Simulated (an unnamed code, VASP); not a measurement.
# Cross-check of InSe between VASP and the unnamed code, part 2 of 2

One calculation is typed for both programs; each brings its own data sets. How far apart do they land? Of the first pair: The structure shown is the start of the unnamed-code relaxation below; VASP solves that cell, so the two are compared at the walk's first step.

VASP 6.6.1 and the unnamed code.

So far. Step 4 (Differences): The forces differ by 12 meV/Å r.m.s., which is 8.7 % of the r.m.s. force of 0.136 eV/Å (both taken over all components). Where the cell holds vacuum, a pressure given here is an average over it and none of the material. Step 5 (unnamed code: relaxation, PBEsol): This is the run of step 2 again, met here at its other cell.

### Step 6. VASP: single point, PBEsol, cell relaxed in part, pair 2

Level of this step: PBEsol; plane waves and PAW (Se, In_d) (VASP).

The same cell, functional, mesh and smearing now go to VASP, with its own data sets.

The input, INCAR:

```
SYSTEM = InSe
PREC = Accurate
ENCUT = 500
EDIFF = 1E-06
NELM = 120
ISMEAR = -1
SIGMA = 0.02
LREAL = .FALSE.
ALGO = Normal
GGA = PS
NBANDS = 25
LORBIT = 11
LWAVE = .FALSE.
LCHARG = .FALSE.
ISIF = 2
LASPH = .TRUE.
GGA_COMPAT = .FALSE.
EFERMI = MIDGAP
KPAR = 2
```

The input, POSCAR:

```
InSe
1.0
    3.9957005483      0.0000000000      0.0000000000
   -1.9978502742      3.4603781808      0.0000000000
    0.0000000000      0.0000000000     21.3577120000
Se In
2 2
Direct
    0.3333333333      0.6666666667      0.6250585387
    0.3333333333      0.6666666667      0.3750202105
    0.6666666667      0.3333333333      0.5649751204
    0.6666666667      0.3333333333      0.4351041994
```

The input, KPOINTS:

```
Automatic mesh
0
Gamma
12 12 1
0 0 0
```

PAW data sets: Se and In_d (PBE family, release 64).

Run with:

```bash
mpirun -np 2 vasp_std
```

Numbers of over 12 decimals in the logs are rounded to 6 here.

What it wrote:

```text
[banner, memory and clock lines left out]
running    2 mpi-ranks, on    1 nodes
[...]
[... a notice as in an earlier step ...]

 LDA part: xc-table for (Slater+PW92), standard interpolation
 POSCAR, INCAR and KPOINTS ok, starting setup
[...]
entering main loop
       N       E                     dE             d eps       ncg     rms          rms(c)
DAV:   1     0.310502772869E+03    0.31050E+03   -0.15837E+04   998   0.126E+03
DAV:   2     0.178031710716E+02   -0.29270E+03   -0.28775E+03  1108   0.312E+02
DAV:   3    -0.148705592220E+02   -0.32674E+02   -0.32505E+02  1249   0.132E+02
DAV:   4    -0.159950062789E+02   -0.11244E+01   -0.11231E+01  1136   0.303E+01
[...]
DAV:  20    -0.155581396695E+02   -0.10279E-04   -0.39278E-07   715   0.168E-03    0.484E-04
DAV:  21    -0.155581423839E+02   -0.27144E-05   -0.14652E-07   833   0.148E-03    0.242E-04
DAV:  22    -0.155581428612E+02   -0.47729E-06   -0.16530E-08   718   0.819E-04
   1 F= -.15558143E+02 E0= -.15558143E+02  d E =-.191458E-19
```

OUTCAR, selected parts (step 6):

```text
  Total        0.0511931      0.0511931      0.0234668     -0.0000000      0.0000000     -0.0000000
  in kB        0.2777478      0.2777478      0.1273190     -0.0000000      0.0000000     -0.0000000
  external PRESSURE =       0.2276049 kB  Pullay stress =       0.0000000 kB

 POSITION                                       TOTAL-FORCE (eV/Angst)
 -----------------------------------------------------------------------------------
     -0.00000      2.30692     13.34982        -0.000000      0.000000      0.020144
     -0.00000      2.30692      8.00957        -0.000000     -0.000000     -0.020144
      1.99785      1.15346     12.06658         0.000000      0.000000     -0.021837
      1.99785      1.15346      9.29283         0.000000      0.000000      0.021837
 -----------------------------------------------------------------------------------
    total drift:                               -0.000000      0.000000     -0.007503

  FREE ENERGIE OF THE ION-ELECTRON SYSTEM (eV)
  ---------------------------------------------------
  free  energy   TOTEN  =       -15.5581428612 eV

  energy  without entropy=      -15.5581428612  energy(sigma->0) =      -15.55814286

[... 1 part as in an earlier step ...]

[... 2 further parts left out ...]
[key lines of the parts left out:]
E-fermi :  -1.5428
```

### Step 7. Side by side

What differs besides the data sets and the points named for the pairs above, as far as they apply: the data sets hold 58 valence electrons in the unnamed code (on its default PAW (the set named soft_2) files) and 38 in VASP; the cutoff is 420 eV in the unnamed code and 500 eV in VASP; the unnamed code's pressure holds a Pulay correction, VASP's none. Total energies have different zeros and are not compared.

Both answers:

| quantity | unnamed code | VASP | difference |
| --- | --- | --- | --- |
| pressure (GPa) | 0.00 | 0.02 | -0.02 |
| gap on the k mesh (eV) | 1.648 | 1.637 | +0.011 |

The largest component of a force difference here is 20 meV/Å. A gap on the mesh is an upper bound, since the band edges may lie between its points. Where the cell holds vacuum, a pressure given here is an average over it and none of the material.

### Step 8. The unnamed code: relaxation, LDA

The two programs are compared at the cell with which this relaxation starts, whose forces are those of its first step.

The structure compared here is the start of the unnamed-code relaxation; VASP solves that cell, so the two are compared at the walk's first step.

The input, input.yaml:

```yaml
crystal:
  lattice:
    - [4.0, 0.0, 0.0]
    - [-2.0, 3.464101615, 0.0]
    - [0.0, 0.0, 21.357712]
  atoms:
    - { symbol: Se, position: [0.333333333, 0.666666667, 0.625428042] }
    - { symbol: In, position: [0.666666667, 0.333333333, 0.566112512] }
    - { symbol: In, position: [0.666666667, 0.333333333, 0.434045557] }
    - { symbol: Se, position: [0.333333333, 0.666666667, 0.374571958] }
kpoints:
  mp_grid: { grid: [12, 12, 1] }
scf:
  occupations: { method: fermi_dirac, width: 0.02 }
  n_extra_bands: 8
hamiltonian:
  xc: lda
  pseudopotentials: { kind: paw }
output:
  forces: true
  write_potential: true
  volumetric_format: []
relax:
  f_tol: 0.01
  max_steps: 40
  cell: { fix: [c, alpha, beta] }
```

Run with:

```bash
dft run input.yaml --threads 4 --pin off --max-ram 8192MiB --backend cpu --events-out ev --progress --plain --runs-dir out
```

What it wrote:

```text
[...]
Crystal: 4 atoms, lattice volume = 295.941 Å³
Basis set: ecut = 420 eV, 5795 PW (Γ)
Bands: 37, of which v1, the nominal top of the filled ones, is band 29 counted from 1 (28 counted from 0)
Symmetry: 6 space group operations
[...]
k-points: 19 of 144 (time reversal used)
[...]
--- Relaxed structure (5 steps of the walk, 4 accepted, 1 SCFs on fresh bases) ---
[...]
cell:  # Å, volume = 288.8481 Å³
    - [3.951774, -1.784731728910996e-18, 0]
    - [-1.975887, 3.422336, 0]
    - [0, 0, 21.357712]
  atoms:
    - { symbol: Se, position: [0.333333, 0.666667, 0.623867] }
    - { symbol: In, position: [0.666667, 0.333333, 0.564118] }
    - { symbol: In, position: [0.666667, 0.333333, 0.435934] }
    - { symbol: Se, position: [0.333333, 0.666667, 0.376239] }
[key lines of the parts left out:]
SCF converged after 7 iterations
Free energy (F): -21682.608307 eV
Fermi energy:    -0.330059 eV
P = ⅓ Tr σ = 0.0012 GPa (0.012 kbar)
```

Run time: 64 s. Hardware: 4 threads of AMD EPYC (Zen 3), shared host; peak memory 0.67 GiB.

### Step 9. VASP: single point, LDA, start cell

The same cell, functional (in two slightly different forms), mesh and smearing now go to VASP, with its own data sets.

Changes to INCAR since step 6:

```diff
@@ -2,3 +2,3 @@
 PREC = Accurate
-ENCUT = 500
+ENCUT = 400
 EDIFF = 1E-06
@@ -9,3 +9,3 @@
 ALGO = Normal
-GGA = PS
+GGA = CA
 NBANDS = 25
```

The input, POSCAR:

```
InSe
1.0
    4.0000000000      0.0000000000      0.0000000000
   -2.0000000000      3.4641020000      0.0000000000
    0.0000000000      0.0000000000     21.3577120000
Se In
2 2
Direct
    0.3333332852      0.6666665704      0.6254280421
    0.3333332852      0.6666665704      0.3745719579
    0.6666667148      0.3333334296      0.5661125124
    0.6666667148      0.3333334296      0.4340455569
```

KPOINTS is that of step 6.

PAW data sets: Se and In_d (LDA family, release 64).

Run with:

```bash
mpirun -np 2 vasp_std
```

What it wrote:

```text
[banner, memory and clock lines left out]
running    2 mpi-ranks, on    1 nodes
[...]
LDA part: xc-table for (Slater(with rela. corr.)+CA(PZ))
 , standard interpolation
 POSCAR, INCAR and KPOINTS ok, starting setup
[...]
entering main loop
       N       E                     dE             d eps       ncg     rms          rms(c)
DAV:   1     0.288792194847E+03    0.28879E+03   -0.14211E+04  1030   0.106E+03
DAV:   2     0.148109965746E+02   -0.27398E+03   -0.26971E+03  1085   0.296E+02
DAV:   3    -0.159323408340E+02   -0.30743E+02   -0.30547E+02  1298   0.127E+02
DAV:   4    -0.169745525144E+02   -0.10422E+01   -0.10410E+01  1129   0.293E+01
[...]
DAV:  21    -0.165051693823E+02   -0.14633E-05   -0.37603E-08   715   0.105E-03    0.953E-05
DAV:  22    -0.165051705030E+02   -0.11207E-05   -0.38011E-08   779   0.772E-04    0.164E-04
DAV:  23    -0.165051707826E+02   -0.27963E-06   -0.76377E-09   690   0.645E-04
   1 F= -.16505171E+02 E0= -.16505171E+02  d E =-.108892E-17
```

Hardware: 2 MPI ranks of Intel Xeon Platinum 8488C (Sapphire Rapids), shared host.

From OUTCAR (step 9):

```text
  Total       -0.9737864     -0.9737866     -1.4239044     -0.0000000      0.0000000      0.0000000
  in kB       -5.2719211     -5.2719222     -7.7087866     -0.0000000      0.0000000      0.0000000
  external PRESSURE =      -6.0842100 kB  Pullay stress =       0.0000000 kB

 POSITION                                       TOTAL-FORCE (eV/Angst)
 -----------------------------------------------------------------------------------
      0.00000      2.30940     13.35771        -0.000000      0.000000     -0.110477
      0.00000      2.30940      8.00000         0.000000      0.000000      0.132883
      2.00000      1.15470     12.09087         0.000000      0.000000     -0.269909
      2.00000      1.15470      9.27022         0.000000      0.000000      0.247503
 -----------------------------------------------------------------------------------
    total drift:                               -0.000000     -0.000059      0.000281

  FREE ENERGIE OF THE ION-ELECTRON SYSTEM (eV)
  ---------------------------------------------------
  free  energy   TOTEN  =       -16.5051707826 eV

  energy  without entropy=      -16.5051707826  energy(sigma->0) =      -16.50517078

[... 2 parts as in an earlier step ...]

[... 1 further part left out ...]
[key lines of the parts left out:]
E-fermi :  -1.7250
```

### Step 10. Side by side

What differs besides the data sets and the points named for the pairs above, as far as they apply: the two LDA forms differ slightly; the data sets hold 58 valence electrons in the unnamed code (on its default PAW (the set named soft_2) files) and 38 in VASP; VASP's log shows a relativistic correction to its local exchange, the unnamed code's none. Total energies have different zeros and are not compared.

Forces (eV/Å; atoms numbered as in POSCAR):

| atom | unnamed code x, y, z | VASP x, y, z |
| --- | --- | --- |
| Se1 | 0.000, 0.000, -0.138 | 0.000, 0.000, -0.110 |
| Se2 | 0.000, 0.000, 0.161 | 0.000, 0.000, 0.133 |
| In3 | 0.000, 0.000, -0.255 | 0.000, 0.000, -0.270 |
| In4 | 0.000, 0.000, 0.233 | 0.000, 0.000, 0.248 |

The forces differ by 13 meV/Å r.m.s., which is 11.0 % of the r.m.s. force of 0.117 eV/Å (both taken over all components). Where the cell holds vacuum, a pressure given here is an average over it and none of the material.

### Step 11. What came out

- r.m.s. force difference (single point, PBEsol, start cell, pair 1): 12 meV/Å
- difference in gap on the k mesh (single point, PBEsol, cell relaxed in part, pair 2): 0.011 eV
- r.m.s. force difference (single point, PBEsol, cell relaxed in part, pair 2): 11 meV/Å
- r.m.s. force difference (single point, LDA, start cell): 13 meV/Å

What this shows: The r.m.s. force difference is 13 meV/Å (single point, LDA, start cell), beyond the 12 meV/Å picked in this series as the mark of a large difference. The data sets hold unlike numbers of valence electrons (58 in the unnamed code and 38 in VASP), so part of the differences may come from the potentials. What causes the difference of the single point, LDA, start cell pair stays open here. 1 further pair of this series is not shown here. Such differences can come from data sets, numerical settings and the points named under the comparisons, not from the functional's error against experiment.

[Lines on the potential files, build, host, timing and source positions are cut from VASP's logs without a mark.]

[Logs are printed without paths, hosts, clocks, repeated set-up lines and the standing remarks that a program may print on its own settings, such as how far it seeks lower states.]

[Hosts, paths, dates, database ids (printed as entryN), source tags and the programs' standing remarks are cut or masked in the printed files.]

[VASP runs that did not converge can be left out without a line of their own.]
